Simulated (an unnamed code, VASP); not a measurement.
# AlGaN2 (P3m1) in two plane-wave programs

Wanted: the spread between two codes on one cell, functional and k mesh. The cell is taken from a series of runs on this material, whose earlier steps may have relaxed, scaled, displaced or heated it; both programs get it as it stands.

Program: the unnamed code. Level of theory: plane waves, with VASP 6.6.1 beside it; r2SCAN. Results are calculated unless marked as measured.

## (1) The starting structure

The structure is trigonal, space group P3m1 (No. 156). Conventional cell: a = 3.145 Å, b = 3.145 Å, c = 5.097 Å, α = 90.00°, β = 90.00°, γ = 120.00°. Nearest to Al lie 4 N at 1.89 to 1.90 Å. Nearest to Ga lie 4 N at 1.93 to 1.96 Å. Nearest to N lie 3 Al at 1.90 Å and 1 Ga at 1.96 Å. Nearest to N lie 1 Al at 1.89 Å and 3 Ga at 1.93 Å. Farther neighbours and most contacts between anions are not listed.

## (2) VASP: relaxation of cell and atoms, r2SCAN

The relaxed volume is the usual yardstick between codes: in a stiff, nearly cubic crystal its relative difference is about their pressure difference at one cell divided by the bulk modulus.

Lines of VASP's logs that name or quote its potential files are left out.

File INCAR:

```
SYSTEM = AlGaN2
PREC = Accurate
ENCUT = 660
EDIFF = 1E-07
NELM = 120
ISMEAR = -1
SIGMA = 0.01
LREAL = .FALSE.
ALGO = Normal
METAGGA = R2SCAN
LASPH = .TRUE.
NBANDS = 19
LORBIT = 11
LWAVE = .FALSE.
LCHARG = .FALSE.
ISIF = 3
IBRION = 2
NSW = 80
EDIFFG = -0.005
GGA_COMPAT = .FALSE.
NELMIN = 4
EFERMI = MIDGAP
LMIXTAU = .TRUE.
```

File POSCAR:

```
AlGaN2
1.0
    3.1452830000      0.0000000000      0.0000000000
   -1.5726410000      2.7238950000      0.0000000000
    0.0000000000      0.0000000000      5.0968940000
Al Ga N
1 1 2
Direct
    0.0000000000      0.0000000000      0.9992636692
    0.6666666667      0.3333333333      0.4971741614
    0.6666666667      0.3333333333      0.1118035808
    0.0000000000      0.0000000000      0.6281584432
```

File KPOINTS:

```
Automatic mesh
0
Gamma
10 10 5
0 0 0
```

Potentials, in the order of the species: Al, Ga_d and N (PBE family, release 64).

Started as:

```console
$ mpirun -np 1 vasp_std
```

Numbers of over 12 decimals in the logs are rounded to 6 here.

Log:

```text
[banner, memory and clock lines left out]
running    1 mpi-ranks, on    1 nodes
 distrk:  each k-point on    1 cores,    1 groups
 distr:  one band on    1 cores,    1 groups

 POSCAR found type information on POSCAR AlGaN
 POSCAR found :  3 types and       4 ions
|                                                                             |
|               ----> ADVICE to this user running VASP <----                  |
|                                                                             |
|     You enforced a specific xc type in the INCAR file but a different       |
|     [... a line on the potential file left out ...]
|     I HOPE YOU KNOW WHAT YOU ARE DOING!                                     |
|                                                                             |

 LDA part: xc-table for (None), standard interpolation
 POSCAR, INCAR and KPOINTS ok, starting setup
 FFT: planning ... GRIDC
 FFT: planning ... GRID_SOFT
 FFT: planning ... GRID
 WAVECAR not read
 entering main loop
       N       E                     dE             d eps       ncg     rms          rms(c)
DAV:   1     0.212289239931E+03    0.21229E+03   -0.14898E+04  2262   0.243E+03
DAV:   2    -0.201014678893E+02   -0.23239E+03   -0.22126E+03  2394   0.535E+02
DAV:   3    -0.492990629465E+02   -0.29198E+02   -0.28686E+02  2592   0.149E+02
DAV:   4    -0.504073552091E+02   -0.11083E+01   -0.11054E+01  3050   0.304E+01
DAV:   5    -0.504230584271E+02   -0.15703E-01   -0.15698E-01  2748   0.352E+00    0.114E+01
DAV:   6    -0.419295718647E+02    0.84935E+01   -0.13642E+01  3238   0.540E+01    0.443E+00
DAV:   7    -0.405526954710E+02    0.13769E+01   -0.14517E+00  2391   0.115E+01    0.277E+00
DAV:   8    -0.430796329824E+02   -0.25269E+01   -0.19260E+00  2904   0.136E+01    0.233E+00
DAV:   9    -0.414887710549E+02    0.15909E+01   -0.77475E-01  2478   0.891E+00    0.469E-01
DAV:  10    -0.410966103062E+02    0.39216E+00   -0.20233E-01  2387   0.428E+00    0.247E-01
DAV:  11    -0.410828508609E+02    0.13759E-01   -0.26888E-02  2344   0.187E+00    0.298E-01
DAV:  12    -0.410856079213E+02   -0.27571E-02   -0.38225E-03  2690   0.889E-01    0.197E-01
DAV:  13    -0.411031630166E+02   -0.17555E-01   -0.60384E-03  2291   0.802E-01    0.741E-02
DAV:  14    -0.411034105222E+02   -0.24751E-03   -0.11663E-03  2565   0.363E-01    0.428E-02
DAV:  15    -0.411034564062E+02   -0.45884E-04   -0.13004E-04  2627   0.231E-01    0.283E-02
DAV:  16    -0.411036659081E+02   -0.20950E-03   -0.77605E-05  2357   0.127E-01    0.916E-03
DAV:  17    -0.411037069987E+02   -0.41091E-04   -0.14990E-05  2694   0.538E-02    0.550E-03
DAV:  18    -0.411037247887E+02   -0.17790E-04   -0.64655E-06  2403   0.313E-02    0.358E-03
DAV:  19    -0.411037298097E+02   -0.50210E-05   -0.82505E-07  2591   0.158E-02    0.162E-03
DAV:  20    -0.411037257198E+02    0.40899E-05   -0.11541E-06  2344   0.190E-02    0.818E-04
DAV:  21    -0.411037249297E+02    0.79008E-06   -0.24350E-07  2445   0.772E-03    0.555E-04
DAV:  22    -0.411037246633E+02    0.26642E-06   -0.20201E-08  1327   0.156E-03    0.284E-04
DAV:  23    -0.411037241468E+02    0.51648E-06   -0.17766E-08  1237   0.187E-03    0.322E-04
DAV:  24    -0.411037240815E+02    0.65355E-07   -0.92208E-09  1210   0.126E-03
   1 F= -.41103724E+02 E0= -.41103724E+02  d E =-.411037E+02
 curvature:   0.00 expect dE= 0.000E+00 dE for cont linesearch  0.000E+00
 trial: gam= 0.00000 g(F)=  0.171E-04 g(S)=  0.145E-04 ort = 0.000E+00 (trialstep = 0.100E+01)
 search vector abs. value=  0.317E-04
 bond charge predicted
       N       E                     dE             d eps       ncg     rms          rms(c)
DAV:   1    -0.411037501696E+02   -0.26023E-04   -0.43624E-03  2342   0.520E-01    0.330E-02
DAV:   2    -0.411037415044E+02    0.86652E-05   -0.13392E-04  2633   0.132E-01    0.202E-02
DAV:   3    -0.411037148153E+02    0.26689E-04   -0.26506E-05  2878   0.669E-02    0.363E-03
DAV:   4    -0.411037316698E+02   -0.16854E-04   -0.63861E-06  2374   0.263E-02    0.192E-03
DAV:   5    -0.411037229901E+02    0.86797E-05   -0.92555E-07  2438   0.105E-02    0.107E-03
DAV:   6    -0.411037294207E+02   -0.64306E-05   -0.32491E-07  2264   0.633E-03    0.482E-04
DAV:   7    -0.411037256428E+02    0.37778E-05   -0.86377E-08  1867   0.316E-03    0.180E-04
DAV:   8    -0.411037280916E+02   -0.24488E-05   -0.25603E-08  1234   0.185E-03    0.124E-04
DAV:   9    -0.411037271906E+02    0.90104E-06   -0.25685E-09  1195   0.679E-04    0.682E-05
DAV:  10    -0.411037276154E+02   -0.42480E-06   -0.13057E-09  1162   0.378E-04    0.266E-05
DAV:  11    -0.411037274185E+02    0.19690E-06   -0.48031E-10  1147   0.228E-04    0.205E-05
DAV:  12    -0.411037274695E+02   -0.51023E-07   -0.68335E-11  1132   0.889E-05
   2 F= -.41103727E+02 E0= -.41103727E+02  d E =-.338807E-05
 trial-energy change:   -0.000003  1 .order   -0.000004   -0.000032    0.000024
 step:   0.5569(harm=  0.5691)  dis= 0.00024  next Energy=   -41.103733 (dE=-0.874E-05)
 bond charge predicted
       N       E                     dE             d eps       ncg     rms          rms(c)
DAV:   1    -0.411037368587E+02   -0.94402E-05   -0.85610E-04  2336   0.230E-01    0.146E-02
DAV:   2    -0.411037330329E+02    0.38258E-05   -0.26239E-05  2627   0.585E-02    0.894E-03
DAV:   3    -0.411037366361E+02   -0.36033E-05   -0.52038E-06  2878   0.297E-02    0.161E-03
DAV:   4    -0.411037310304E+02    0.56057E-05   -0.12521E-06  2342   0.116E-02    0.852E-04
DAV:   5    -0.411037349293E+02   -0.38989E-05   -0.17357E-07  1959   0.466E-03    0.453E-04
DAV:   6    -0.411037321681E+02    0.27612E-05   -0.67133E-08  1779   0.284E-03    0.202E-04
DAV:   7    -0.411037338368E+02   -0.16687E-05   -0.16951E-08  1183   0.148E-03    0.833E-05
DAV:   8    -0.411037327694E+02    0.10674E-05   -0.52086E-09  1135   0.846E-04    0.657E-05
DAV:   9    -0.411037331967E+02   -0.42726E-06   -0.68367E-10  1126   0.354E-04    0.393E-05
DAV:  10    -0.411037330229E+02    0.17381E-06   -0.40304E-10  1114   0.223E-04    0.124E-05
DAV:  11    -0.411037331107E+02   -0.87817E-07   -0.16299E-10  1111   0.134E-04
   3 F= -.41103733E+02 E0= -.41103733E+02  d E =-.902921E-05
 curvature:  -0.28 expect dE=-0.290E-06 dE for cont linesearch -0.372E-08
 trial: gam= 0.01189 g(F)=  0.965E-06 g(S)=  0.546E-07 ort = 0.643E-06 (trialstep = 0.911E+00)
 search vector abs. value=  0.104E-05
 reached required accuracy - stopping structural energy minimisation
```

From OUTCAR (step 2):

```text
ion  position               nearest neighbor table
   1  0.000  0.000  0.999-   4 1.89   3 1.90   3 1.90   3 1.90   2 3.12   2 3.12   2 3.12   2 3.14
                             2 3.14   2 3.14
   2  0.667  0.333  0.497-   4 1.93   4 1.93   4 1.93   3 1.96   1 3.12   1 3.12   1 3.12   1 3.14
                             1 3.14   1 3.14
   3  0.667  0.333  0.112-   1 1.90   1 1.90   1 1.90   2 1.96
   4  0.000  0.000  0.628-   1 1.89   2 1.93   2 1.93   2 1.93

  LATTYP: Found a hexagonal cell.
 ALAT       =     3.1452830000
 C/A-ratio  =     1.6204882041

 Subroutine GETGRP returns: Found  6 space group operations
 (whereof  6 operations were pure point group operations)

The static configuration has the point symmetry C_3v.

 Found     58 irreducible k-points:

   k-points           NKPTS =     58   k-points in BZ     NKDIM =     58   number of bands    NBANDS=     19

   dimension x,y,z NGX =    28 NGY =   28 NGZ =   48
   dimension x,y,z NGXF=    56 NGYF=   56 NGZF=   96

   ENCUT  =  660.0 eV  48.51 Ry    6.96 a.u.   6.59  6.59 10.68*2*pi/ulx,y,z

   NELECT =      26.0000    total number of electrons

 k-points in reciprocal lattice and weights: Automatic mesh
   0.00000000  0.00000000  0.00000000       0.002
   0.10000000  0.00000000  0.00000000       0.012
   0.20000000  0.00000000  0.00000000       0.012
   0.30000000  0.00000000  0.00000000       0.012
   0.40000000  0.00000000  0.00000000       0.012
   0.50000000  0.00000000  0.00000000       0.006
   0.10000000  0.10000000  0.00000000       0.012
   0.20000000  0.10000000  0.00000000       0.024
   0.30000000  0.10000000  0.00000000       0.024
[...]
0.40000000  0.20000000  0.40000000       0.024
   0.30000000  0.30000000  0.40000000       0.024

 average (electrostatic) potential at core
       1 -75.3717       2 -67.5276       3 -63.7470       4 -63.9688

 E-fermi :   7.2213

 k-point     1 :       0.0000    0.0000    0.0000
  band No.  band energies     occupation
    ...
      9       4.3535      2.00000
     10       4.3535      2.00000
     11       5.3907      2.00000
     12       5.5327      2.00000
     13       5.5327      2.00000
     14       8.9100      0.00000
     15      11.7741      0.00000
     16      16.0537      0.00000
     17      16.8422      0.00000
     18      16.8422      0.00000
    ...

 k-point     2 :       0.1000    0.0000    0.0000
  band No.  band energies     occupation
    ...
      9       3.7619      2.00000
     10       4.2030      2.00000
     11       4.7685      2.00000
     12       5.3483      2.00000
     13       5.4380      2.00000
     14       9.5713      0.00000
     15      12.3045      0.00000
     16      15.6162      0.00000
     17      16.2359      0.00000
     18      17.1519      0.00000
    ...

 k-point     3 :       0.2000    0.0000    0.0000
  band No.  band energies     occupation
    ...
      9       2.4197      2.00000
     10       3.4418      2.00000
     11       3.8352      2.00000
     12       5.0845      2.00000
     13       5.1980      2.00000
     14      10.6960      0.00000
     15      13.0408      0.00000
     16      14.6642      0.00000
     17      15.2522      0.00000
     18      17.4841      0.00000
    ...

  Total        0.0012970      0.0012970     -0.0010801      0.0000000      0.0000000      0.0000000
  in kB        0.0475882      0.0475882     -0.0396307      0.0000000      0.0000000      0.0000000
  external PRESSURE =       0.0185153 kB  Pullay stress =       0.0000000 kB

  energy-cutoff  :      660.00
  volume of cell :       43.67
      direct lattice vectors                 reciprocal lattice vectors
     3.144954527 -0.000000000 -0.000000000     0.317969621  0.183579787  0.000000000
    -1.572476763  2.723610534  0.000000000     0.000000000  0.367159690 -0.000000000
    -0.000000000  0.000000000  5.097813426     0.000000000 -0.000000000  0.196162534

 POSITION                                       TOTAL-FORCE (eV/Angst)
 -----------------------------------------------------------------------------------
     -0.00000      0.00000      5.09422        -0.000000     -0.000000     -0.000859
      1.57248      0.90787      2.53474         0.000000     -0.000000     -0.000296
      1.57248      0.90787      0.56954         0.000000     -0.000000     -0.002466
     -0.00000      0.00000      3.20224        -0.000000      0.000000      0.003620
 -----------------------------------------------------------------------------------
    total drift:                               -0.000011      0.000000      0.004406

  FREE ENERGIE OF THE ION-ELECTRON SYSTEM (eV)
  ---------------------------------------------------
  free  energy   TOTEN  =       -41.1037331107 eV

  energy  without entropy=      -41.1037331107  energy(sigma->0) =      -41.10373311

 reached required accuracy - stopping structural energy minimisation

 total charge
# of ion       s       p       d       tot
------------------------------------------
    1        0.365   0.440   0.000   0.805
    2        0.756   0.897  10.204  11.857
    3        1.226   2.618   0.000   3.844
    4        1.229   2.588   0.000   3.817
--------------------------------------------------
tot          3.576   6.543  10.204  20.323

[... 3 further parts left out ...]
```

The run keeps the 6 symmetry operations of its start, so it cannot find a distortion of lower symmetry.

(Part 1 of 2 ends here.)

[Lines on the potential files, build, host, timing and source positions are cut from VASP's logs without a mark.]

[Logs are printed without paths, hosts, clocks, repeated set-up lines and the standing remarks that a program may print on its own settings, such as how far it seeks lower states.]

[Hosts, paths, dates, database ids (printed as entryN), source tags and the programs' standing remarks are cut or masked in the printed files.]

[VASP runs that did not converge can be left out without a line of their own.]
